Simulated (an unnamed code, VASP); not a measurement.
# BiAs in two plane-wave programs

One calculation is typed for both programs; each brings its own data sets and cutoff. How far apart do they land? The cell is invented: As first built, before any earlier steps moved the atoms (in the runner's words): it takes the AsP structure with some of its atoms replaced by other elements, volume scaled by an estimate. It may not be a known or stable phase. The cell is taken from a series of VASP runs on this material, whose earlier steps may have relaxed, scaled or displaced it; both programs get it as it stands. Other levels of theory on this material are compared in a session of their own.

Main program and level: unnamed code; plane waves, with VASP 6.6.1 beside it; band structure at RPBE and band structure at r2SCAN, spin-orbit coupling.

## (1) Starting point

It takes space group R3m (No. 160, trigonal). Conventional cell: a = 4.253 Å, b = 4.253 Å, c = 11.048 Å, α = 90.00°, β = 90.00°, γ = 120.00°. Nearest to Bi lie 6 As at 2.85 to 3.33 Å. Nearest to As lie 6 Bi at 2.85 to 3.33 Å. As first built, before any earlier steps moved the atoms (in the runner's words): sites of the AsP structure (space group 160) filled with other elements, volume scaled by an estimate. Farther neighbours are not listed.

Structure file:

```cif
data_structure
_symmetry_space_group_name_H-M 'P 1'
_symmetry_Int_Tables_number 1
_cell_length_a 4.4261
_cell_length_b 4.4261
_cell_length_c 4.4261
_cell_angle_alpha 57.426
_cell_angle_beta 57.426
_cell_angle_gamma 57.426
_cell_volume 57.68
loop_
_atom_site_label
_atom_site_type_symbol
_atom_site_fract_x
_atom_site_fract_y
_atom_site_fract_z
_atom_site_occupancy
Bi1 Bi 0.23180 0.23180 0.23180 1
As2 As 0.76820 0.76820 0.76820 1
```

## (2) VASP: band structure, RPBE

The same path points are solved in both programs, so levels can be compared one by one.

Lines of VASP's logs that name or quote its potential files are left out.

File INCAR:

```
SYSTEM = BiAs
PREC = Accurate
ENCUT = 400
EDIFF = 1E-06
NELM = 100
ISMEAR = 0
SIGMA = 0.02
LREAL = .FALSE.
ALGO = Normal
GGA = RP
NBANDS = 22
LORBIT = 11
LWAVE = .FALSE.
LCHARG = .FALSE.
KPAR = 4
```

File POSCAR:

```
BiAs
1.0
    2.1264006924      1.2276782936      3.6825905750
   -2.1264006924      1.2276782936      3.6825905750
    0.0000000000     -2.4553565871      3.6825905750
Bi As
1 1
Direct
    0.2317986543      0.2317986543      0.2317986543
    0.7682013457      0.7682013457      0.7682013457
```

File KPOINTS:

```
Automatic mesh
0
Gamma
4 4 4
0 0 0
```

File KPOINTS_OPT:

```
Line mode
16
Line-mode
Reciprocal
  0.00000000   0.00000000   0.00000000 GAMMA
  0.50000000   0.00000000   0.00000000 L

  0.50000000   0.00000000   0.00000000 L
  0.50000000   0.24075861  -0.24075861 B1

  0.75924139   0.50000000   0.24075861 B
  0.50000000   0.50000000   0.50000000 Z

  0.50000000   0.50000000   0.50000000 Z
  0.00000000   0.00000000   0.00000000 GAMMA

  0.00000000   0.00000000   0.00000000 GAMMA
  0.37037930   0.00000000  -0.37037930 X

  0.62962070   0.37037930   0.00000000 Q
  0.50000000   0.50000000   0.00000000 F

  0.50000000   0.50000000   0.00000000 F
  0.62962070   0.62962070   0.24075861 P1

  0.62962070   0.62962070   0.24075861 P1
  0.50000000   0.50000000   0.50000000 Z

  0.50000000   0.00000000   0.00000000 L
  0.75924139   0.37037930   0.37037930 P
```

The projector-augmented-wave data sets are Bi_d and As (PBE family, release 64).

On the command line:

```sh
$ mpirun -np 4 vasp_std
```

Numbers of over 12 decimals in the logs are rounded to 6 here.

Output:

```text
[banner, memory and clock lines left out]
running    4 mpi-ranks, on    1 nodes
 distrk:  each k-point on    1 cores,    4 groups
 distr:  one band on    1 cores,    1 groups

 POSCAR found type information on POSCAR BiAs
 POSCAR found :  2 types and       2 ions
|                                                                             |
|               ----> ADVICE to this user running VASP <----                  |
|                                                                             |
|     You enforced a specific xc type in the INCAR file but a different       |
|     [... a line on the potential file left out ...]
|     I HOPE YOU KNOW WHAT YOU ARE DOING!                                     |
|                                                                             |

 LDA part: xc-table for (Slater+PW92), standard interpolation
 POSCAR, INCAR and KPOINTS ok, starting setup
 FFT: planning ... GRIDC
 FFT: planning ... GRID_SOFT
 FFT: planning ... GRID
 WAVECAR not read
 entering main loop
       N       E                     dE             d eps       ncg     rms          rms(c)
DAV:   1     0.163290827569E+03    0.16329E+03   -0.83501E+03   584   0.811E+02
DAV:   2     0.550394648044E+01   -0.15779E+03   -0.15065E+03   592   0.268E+02
DAV:   3    -0.772633502190E+01   -0.13230E+02   -0.13153E+02   686   0.775E+01
DAV:   4    -0.806737052888E+01   -0.34104E+00   -0.34087E+00   680   0.134E+01
DAV:   5    -0.807951617466E+01   -0.12146E-01   -0.12145E-01   780   0.252E+00    0.232E+00
DAV:   6    -0.793200438123E+01    0.14751E+00   -0.44437E-01   906   0.296E+00    0.128E+00
DAV:   7    -0.793547627519E+01   -0.34719E-02   -0.52806E-02   716   0.925E-01    0.600E-01
DAV:   8    -0.793761551487E+01   -0.21392E-02   -0.58896E-03   718   0.508E-01    0.956E-02
DAV:   9    -0.793778318028E+01   -0.16767E-03   -0.92285E-04   726   0.173E-01    0.591E-02
DAV:  10    -0.793781055278E+01   -0.27373E-04   -0.14613E-04   716   0.571E-02    0.253E-02
DAV:  11    -0.793782344423E+01   -0.12891E-04   -0.40265E-05   696   0.333E-02    0.119E-02
DAV:  12    -0.793782462456E+01   -0.11803E-05   -0.73618E-06   668   0.135E-02    0.331E-03
DAV:  13    -0.793782451142E+01    0.11315E-06   -0.52246E-07   586   0.307E-03
   1 F= -.79378245E+01 E0= -.79378245E+01  d E =-.139312E-14
 Start KPOINTS_OPT (optional k-point list driver)
k-point batch [1-13\144]
       N       E                     dE             ncg
DAV:   1     0.692070724118E+02   -0.25993E+04      572
DAV:   2    -0.196764902108E+04   -0.20369E+04      632
DAV:   3    -0.213666262251E+04   -0.16901E+03      674
DAV:   4    -0.214070792601E+04   -0.40453E+01      704
DAV:   5    -0.214085131318E+04   -0.14339E+00      778
DAV:   6    -0.214085852620E+04   -0.72130E-02      786
DAV:   7    -0.214085860161E+04   -0.75411E-04      822
DAV:   8    -0.214085860248E+04   -0.86234E-06      538
[...]
k-point batch [144-144\144]
       N       E                     dE             ncg
DAV:   1     0.664121584085E+04   -0.55465E+03       44
DAV:   2     0.648811901331E+04   -0.15310E+03       52
DAV:   3     0.647542607421E+04   -0.12693E+02       50
DAV:   4     0.647510546531E+04   -0.32061E+00       56
DAV:   5     0.647509523354E+04   -0.10232E-01       56
DAV:   6     0.647509452343E+04   -0.71011E-03       72
DAV:   7     0.647509452037E+04   -0.30578E-05       50
DAV:   8     0.647509452033E+04   -0.38932E-07       40
```

Parts of OUTCAR (step 2):

```text
ion  position               nearest neighbor table
   1  0.232  0.232  0.232-   2 2.85   2 2.85   2 2.85   2 3.33   2 3.33   2 3.33
   2  0.768  0.768  0.768-   1 2.85   1 2.85   1 2.85   1 3.33   1 3.33   1 3.33

  LATTYP: Found a trigonal (rhomboedric) cell.
 ALAT       =     4.4260871252
 COS(alpha) =     0.5383844660

 Subroutine GETGRP returns: Found  6 space group operations
 (whereof  6 operations were pure point group operations)

The static configuration has the point symmetry C_3v.

 Found     13 irreducible k-points:

   k-points           NKPTS =     13   k-points in BZ     NKDIM =     13   number of bands    NBANDS=     22

   dimension x,y,z NGX =    30 NGY =   30 NGZ =   30
   dimension x,y,z NGXF=    60 NGYF=   60 NGZF=   60

   ENCUT  =  400.0 eV  29.40 Ry    5.42 a.u.   7.22  7.22  7.22*2*pi/ulx,y,z

   NELECT =      20.0000    total number of electrons

 k-points in reciprocal lattice and weights: Automatic mesh
   0.00000000  0.00000000  0.00000000       0.016
   0.25000000 -0.00000000  0.00000000       0.094
   0.50000000 -0.00000000  0.00000000       0.047
   0.25000000  0.25000000  0.00000000       0.094
   0.50000000  0.25000000 -0.00000000       0.188
  -0.25000000  0.25000000  0.00000000       0.094
   0.50000000  0.50000000  0.00000000       0.047
   0.25000000  0.25000000  0.25000000       0.031
   0.50000000  0.25000000  0.25000000       0.094
  -0.25000000  0.25000000  0.25000000       0.094
   0.50000000  0.50000000  0.25000000       0.094
  -0.25000000  0.50000000  0.25000000       0.094
   0.50000000  0.50000000  0.50000000       0.016

 average (electrostatic) potential at core
       1-105.4770       2 -48.9828

 E-fermi :   5.6031

 k-point     1 :       0.0000    0.0000    0.0000
  band No.  band energies     occupation
    ...
      6      -7.6773      2.00000
      7      -0.8910      2.00000
      8       4.2002      2.00000
      9       4.2908      2.00000
     10       4.2908      2.00000
     11       8.3516      0.00000
     12       9.0663      0.00000
     13       9.0663      0.00000
     14      12.0561      0.00000
     15      12.0561      0.00000
    ...

 k-point     2 :       0.2500   -0.0000    0.0000
  band No.  band energies     occupation
    ...
      6      -7.0177      2.00000
      7      -2.4233      2.00000
      8       4.1781      2.00000
      9       4.2149      2.00000
     10       4.7206      2.00000
     11       7.1503      0.00000
     12       7.7448      0.00000
     13       7.9186      0.00000
     14      11.5986      0.00000
     15      12.4548      0.00000
    ...

 k-point     3 :       0.5000   -0.0000    0.0000
  band No.  band energies     occupation
    ...
      6      -5.5038      2.00000
      7      -4.6357      2.00000
      8       4.1954      2.00000
      9       4.2430      2.00000
     10       5.4987      2.00000
     11       5.7079      0.00000
     12       6.5498      0.00000
     13       7.0057      0.00000
     14      14.0019      0.00000
     15      15.0196      0.00000
    ...

  Total        0.4714258      0.4714260      0.3982205      0.0000000      0.0000000      0.0000000
  in kB       13.0945196     13.0945256     11.0611387      0.0000000      0.0000000      0.0000000
  external PRESSURE =      12.4167280 kB  Pullay stress =       0.0000000 kB

  energy-cutoff  :      400.00
  volume of cell :       57.68
      direct lattice vectors                 reciprocal lattice vectors
     2.126400692  1.227678294  3.682590575     0.235139126  0.135757606  0.090515990
    -2.126400692  1.227678294  3.682590575    -0.235139126  0.135757606  0.090515990
     0.000000000 -2.455356587  3.682590575     0.000000000 -0.271515213  0.090515990

 POSITION                                       TOTAL-FORCE (eV/Angst)
 -----------------------------------------------------------------------------------
      0.00000      0.00000      2.56086         0.000000     -0.000000     -0.145179
      0.00000      0.00000      8.48691         0.000000      0.000000      0.145179
 -----------------------------------------------------------------------------------
    total drift:                                0.000000     -0.000002     -0.000077

  FREE ENERGIE OF THE ION-ELECTRON SYSTEM (eV)
  ---------------------------------------------------
  free  energy   TOTEN  =        -7.9378245114 eV

  energy  without entropy=       -7.9378245114  energy(sigma->0) =       -7.93782451

 total charge
# of ion       s       p       d       tot
------------------------------------------
    1        1.566   1.220   9.936  12.722
    2        1.276   1.402   0.023   2.701
--------------------------------------------------
tot          2.843   2.622   9.959  15.423

[... 3 further parts left out ...]
```

The run ends at a pressure of 1.24 GPa, with forces up to 0.15 eV/Å.

## (3) the unnamed code: band structure, RPBE

The unnamed code runs on its default PAW (the set named soft_2) files.

The same cell, functional, mesh and smearing now go to the unnamed code, which takes its cutoff from its data sets.

File input.yaml:

```yaml
crystal:
  lattice:
    - [2.1264006924, 1.2276782936, 3.682590575]
    - [-2.1264006924, 1.2276782936, 3.682590575]
    - [0.0, -2.4553565871, 3.682590575]
  atoms:
    - { symbol: Bi, position: [0.2317986543, 0.2317986543, 0.2317986543] }
    - { symbol: As, position: [0.7682013457, 0.7682013457, 0.7682013457] }
hamiltonian:
  xc: rpbe
  pseudopotentials: { kind: paw }
kpoints:
  mp_grid: { grid: [4, 4, 4] }
  band_path:
    path:
      - [0.0, 0.0, 0.0]
      - [0.13333, 0.0, 0.0]
      - [0.3, 0.0, 0.0]
      - [0.46667, 0.0, 0.0]
      - [0.5, 0.0, 0.0]
      - [0.5, 0.04815, -0.04815]
      - [0.5, 0.1284, -0.1284]
      - [0.5, 0.20866, -0.20866]
      - [0.72468, 0.5, 0.27532]
      - [0.63826, 0.5, 0.36174]
      - [0.55185, 0.5, 0.44815]
      - [0.46667, 0.46667, 0.46667]
      - [0.3, 0.3, 0.3]
      - [0.13333, 0.13333, 0.13333]
      - [0.0, 0.0, 0.0]
      - [0.12346, 0.0, -0.12346]
      - [0.22223, 0.0, -0.22223]
      - [0.34569, 0.0, -0.34569]
      - [0.6037, 0.3963, 0.0]
      - [0.56049, 0.43951, 0.0]
      - [0.51728, 0.48272, 0.0]
      - [0.51728, 0.51728, 0.0321]
      - [0.56049, 0.56049, 0.11235]
      - [0.6037, 0.6037, 0.19261]
      - [0.62098, 0.62098, 0.25804]
      - [0.57777, 0.57777, 0.34446]
      - [0.53457, 0.53457, 0.43087]
      - [0.5, 0.0, 0.0]
      - [0.58641, 0.12346, 0.12346]
      - [0.67283, 0.24692, 0.24692]
      - [0.75924, 0.37038, 0.37038]
    npoints: 1
scf:
  occupations: { method: gaussian, width: 0.02 }
  n_extra_bands: 7
output:
  forces: true
  stress: true
  eigenvalues: true
```

On the command line:

```sh
$ dft run input.yaml --threads 2 --pin off --max-ram 4608MiB --backend cpu --events-out ev --progress --plain --runs-dir out
```

Output:

```text
scf.n_extra_bands = 7 over 15 filled bands (N_el = 30.0): the run solves 22 bands
Engine: dft, aarch64-unknown-linux-gnu
Pseudopotentials: kind: paw
Pseudopotential: Bi, paw, valence charge 15, recommended cutoff 420 eV (normal), Bi.paw
Pseudopotential: As, paw, valence charge 15, recommended cutoff 420 eV (normal), As.paw
Functional definition: RPBE
  parameter kappa = 0.804
  parameter beta = 0.066725
  exchange = rpbe_x(kappa = kappa, mu = beta*pi^2/3)
  correlation = pbe_c(beta = beta)
Crystal: 2 atoms, lattice volume = 57.681 Å³
Basis set: ecut = 420 eV, 1141 PW (Γ), exchange–correlation on 60×60×60 points (8 copies of the dense FFT grid, shifted against one another)
Bands: 22, of which v1, the nominal top of the filled ones, is band 15 counted from 1 (14 counted from 0)
Symmetry: 6 space group operations
Space group: R3m (ITA 160), of the structure as read, at distance tolerance 3.9e-5 Å
k-points: 13 of 64 (time reversal used)
Non-local potential: Bi, projectors of the file, l = 0: 2, l = 1: 2, l = 2: 2, l = 3: 2
Non-local potential: As, projectors of the file, l = 0: 2, l = 1: 2, l = 2: 3, l = 3: 1
PAW form: soft (Blöchl's): semilocal exchange-correlation on the pseudo side does not see the compensation charge
PAW frozen core: Bi, regenerated for the run's functional, and the local potential with it (the file was generated under x = pbe(κ = 0.804, μ = 0.219515), c = pbe(β = 0.066725))
PAW frozen core: As, regenerated for the run's functional, and the local potential with it (the file was generated under x = pbe(κ = 0.804, μ = 0.219515), c = pbe(β = 0.066725))
PAW one-centre angular grid: Bi, 590 points (default); XC on 64 Gauss nodes
PAW one-centre angular grid: As, 590 points (default); XC on 64 Gauss nodes
Initial density: superposition of atomic densities (neutral atoms: chi_scale 0, normalization atom), corrected by the library's trained network
Initial wavefunctions: pseudopotential atomic-orbital guess
Functional: x = rpbe, c = pbe(β = 0.066725)
SCF iter   1: F=—  HF=-17274.212196 eV  |F-HF|=—  |Δ(HF+E_count)|=         —  Δρ=2.34e-3  dr2=3.73e-3  ethr=1.77e-3  ⟨swp⟩=7.1  Hψ=1413  notcnv=0
preconditioner: auto → none  [insulator: Δε(μ)=0.201 eV  Ē_g=11.790 eV  σ=0.020 eV  W_gap=1.00  n_scr=14 (ndim 8)  ℏωp=15.5 eV  f_vac=0.005  D(μ)=0.00/eV (n_scr^D=0)  ε∞_Penn≈2.7]
SCF iter   2: F=—  HF=-17274.210746 eV  |F-HF|=—  |Δ(HF+E_count)|=   1.45e-3  Δρ=7.44e-4  dr2=3.45e-4  ethr=1.24e-5  ⟨swp⟩=2.3  Hψ=640  notcnv=0  defer=29
SCF iter   3: F=—  HF=-17274.210784 eV  |F-HF|=—  |Δ(HF+E_count)|=   3.80e-5  Δρ=2.78e-4  dr2=2.92e-5  ethr=1.15e-6  ⟨swp⟩=2.6  Hψ=451  notcnv=0  defer=29
SCF iter   4: F=—  HF=-17274.210824 eV  |F-HF|=—  |Δ(HF+E_count)|=   3.95e-5  Δρ=7.10e-5  dr2=1.76e-6  ethr=9.73e-8  ⟨swp⟩=2.9  Hψ=451  notcnv=0  defer=29
SCF iter   5: F=—  HF=-17274.210827 eV  |F-HF|=—  |Δ(HF+E_count)|=   3.71e-6  Δρ=2.60e-5  dr2=4.04e-7  ethr=5.87e-9  ⟨swp⟩=2.0  Hψ=362  notcnv=0  defer=29
SCF iter   6: F=-17274.210828 eV  HF=-17274.210828 eV  |F-HF|=2.94e-8  |Δ(HF+E_count)|=   4.12e-7  Δρ=7.25e-6  dr2=4.92e-8  ethr=3.33e-10  ⟨swp⟩=9.5  Hψ=1378  notcnv=0
SCF 1 converged in 6 iterations: F = -17274.210828 eV  dr2 = 4.92e-8
  greatest PAW one-centre occupation: 0.999 electrons in one spin orbital (limit 2), on the As atom at site 1 (counted from 0), in its partial waves of l = 2
NSCF: frozen V_eff on 31 k-points
SCF converged after 6 iterations
Free energy (F): -17274.210828 eV
Harris-Foulkes:  -17274.210828 eV  (|F-HF|=2.94e-8)
Internal energy: -17274.210828 eV  (E = F + TS)
E sigma→0 (E₀):  -17274.210828 eV
Fermi energy:    9.649006 eV
--- Per-component energies (eV) ---
  E_band       = -346.445355
  E_kinetic    = 403.265958
  E_local      = -3314.068088  (includes V_loc(G=0)·N_el)
  E_nonlocal   = -111.894751
  E_hartree    = 1474.895253
  E_xc         = -230.457844
  E_vxc        = -222.698926  (∫ρ·V_xc dr)
  E_paw        = -12518.702125  (= ΣΔE_a)
  E_vpaw       = -50.839199  (= ΣTr[D̂ρ^β])
  E_aug_tail   = -0.000408  (compensation charges beyond the density's cutoff)
  E_ewald      = -2977.072559
  E_core_change = -0.176263  (= ΣΔE_core)
  E_smearing   = -0.000000  (= −TS)
  E_closure    = 0.000000  (closes the sum)
  Σ components = -17274.210828   (vs F -17274.210828, Δ=0.00e0)
--- Forces (eV/Å), atoms counted from 1 ---
  atom   1  Bi    -0.00000000    -0.00000000    -0.15742443
  atom   2  As     0.00000000     0.00000000     0.15739279
  max |Σ_I F_I| component: 3.16e-5 eV/Å
--- Stress (GPa, compression-positive) ---
        1.343628      -0.000000      -0.000000
        0.000000       1.343628      -0.000000
        0.000000      -0.000000       1.178202
  P = ⅓ Tr σ = 1.2885 GPa (12.885 kbar)
--- Band table (eV; the first three rows and the last of 13) ---
  k-point 0: bands = [... 11 lower, 3.1592, 8.2423, 8.3335, 8.3335, 12.4024, 13.1128, 13.1128, 16.1109, ... 3 higher]
  k-point 1: bands = [... 11 lower, 1.6262, 8.2203, 8.2580, 8.7644, 11.1979, 11.7909, 11.9629, 15.6504, ... 3 higher]
  k-point 2: bands = [... 11 lower, -0.5907, 8.2389, 8.2844, 9.5471, 9.7509, 10.5961, 11.0490, 18.0487, ... 3 higher]
  k-point 12: bands = [... 11 lower, 0.1451, 8.8152, 8.8152, 8.9582, 10.6396, 10.6396, 10.8428, 17.4460, ... 3 higher]
```

Wall time 3.8 s (2 threads of Arm Neoverse N1, shared host); peak memory 0.32 GiB.

The column dr2 measures how far the density is from self-consistency, as an energy; F and HF (Harris–Foulkes) agree once it is small.

## (4) Comparison

Known differences besides the potentials themselves: the data sets hold 30 valence electrons in the unnamed code (default PAW (the set named soft_2) files) and 20 in VASP; the cutoff is 420 eV in the unnamed code and 400 eV in VASP; the unnamed code makes its cores anew for this functional, VASP keeps those of its PBE data sets; VASP leaves aspherical gradient terms in its spheres out (LASPH is not set), the unnamed code keeps them. Total energies have different zeros and are not compared.

The two programs side by side:

| quantity | unnamed code | VASP | difference |
| --- | --- | --- | --- |
| pressure (GPa) | 1.29 | 1.24 | +0.05 |
| gap over the path points (eV) | 0.109 | 0.113 | -0.004 |

Forces (eV/Å; atoms numbered as in POSCAR):

| atom | unnamed code x, y, z | VASP x, y, z |
| --- | --- | --- |
| Bi1 | 0.000, 0.000, -0.157 | 0.000, 0.000, -0.145 |
| As2 | 0.000, 0.000, 0.157 | 0.000, 0.000, 0.145 |

Levels at points of the path, from each program's valence-band top (eV; 4 filled, then empty):

| k (reciprocal lattice) | unnamed code | VASP |
| --- | --- | --- |
| 0.000 0.000 0.000 | -6.48 -1.40 -1.31 -1.31 2.76 3.47 3.47 | -6.49 -1.39 -1.30 -1.30 2.76 3.47 3.47 |
| 0.133 0.000 0.000 | -6.99 -1.39 -1.34 -1.18 2.44 2.91 3.06 | -6.99 -1.39 -1.33 -1.17 2.44 2.91 3.06 |
| 0.300 0.000 0.000 | -8.53 -1.42 -1.40 -0.73 1.17 1.80 2.02 | -8.53 -1.41 -1.39 -0.73 1.17 1.80 2.02 |
| 0.467 0.000 0.000 | -10.12 -1.40 -1.36 -0.17 0.20 0.98 1.43 | -10.12 -1.40 -1.35 -0.17 0.20 0.98 1.43 |
| 0.500 0.000 0.000 | -10.23 -1.40 -1.36 -0.10 0.11 0.95 1.41 | -10.23 -1.40 -1.35 -0.10 0.11 0.95 1.41 |
| 0.500 0.048 -0.048 | -10.22 -2.17 -1.33 -0.73 0.78 1.11 2.25 | -10.22 -2.16 -1.32 -0.73 0.78 1.11 2.25 |
| 0.500 0.128 -0.128 | -10.18 -3.70 -2.56 -1.00 1.09 3.43 4.21 | -10.18 -3.69 -2.55 -0.99 1.09 3.43 4.21 |
| 0.500 0.209 -0.209 | -9.99 -4.35 -3.86 -0.58 1.28 5.05 5.21 | -9.98 -4.35 -3.86 -0.57 1.28 5.05 5.21 |
| 0.725 0.500 0.275 | -9.61 -4.32 -4.08 -0.27 1.22 5.01 5.15 | -9.61 -4.31 -4.07 -0.27 1.22 5.01 5.15 |
| 0.638 0.500 0.362 | -9.41 -3.73 -2.85 -0.10 0.85 3.85 4.38 | -9.41 -3.73 -2.85 -0.09 0.86 3.85 4.38 |

The forces differ by 7.1 meV/Å r.m.s., which is 8.4 % of the r.m.s. force of 0.08 eV/Å (both taken over all components). Among the levels compared at these points, filled levels agree within 8 meV and empty ones within 8 meV. The unnamed code's pressure holds a Pulay correction of 0.03 GPa; VASP's holds none.

[end of part 1 of 2]

[Lines on the potential files, build, host, timing and source positions are cut from VASP's logs without a mark.]

[Logs are printed without paths, hosts, clocks, repeated set-up lines and the standing remarks that a program may print on its own settings, such as how far it seeks lower states.]

[Hosts, paths, dates, database ids (printed as entryN), source tags and the programs' standing remarks are cut or masked in the printed files.]
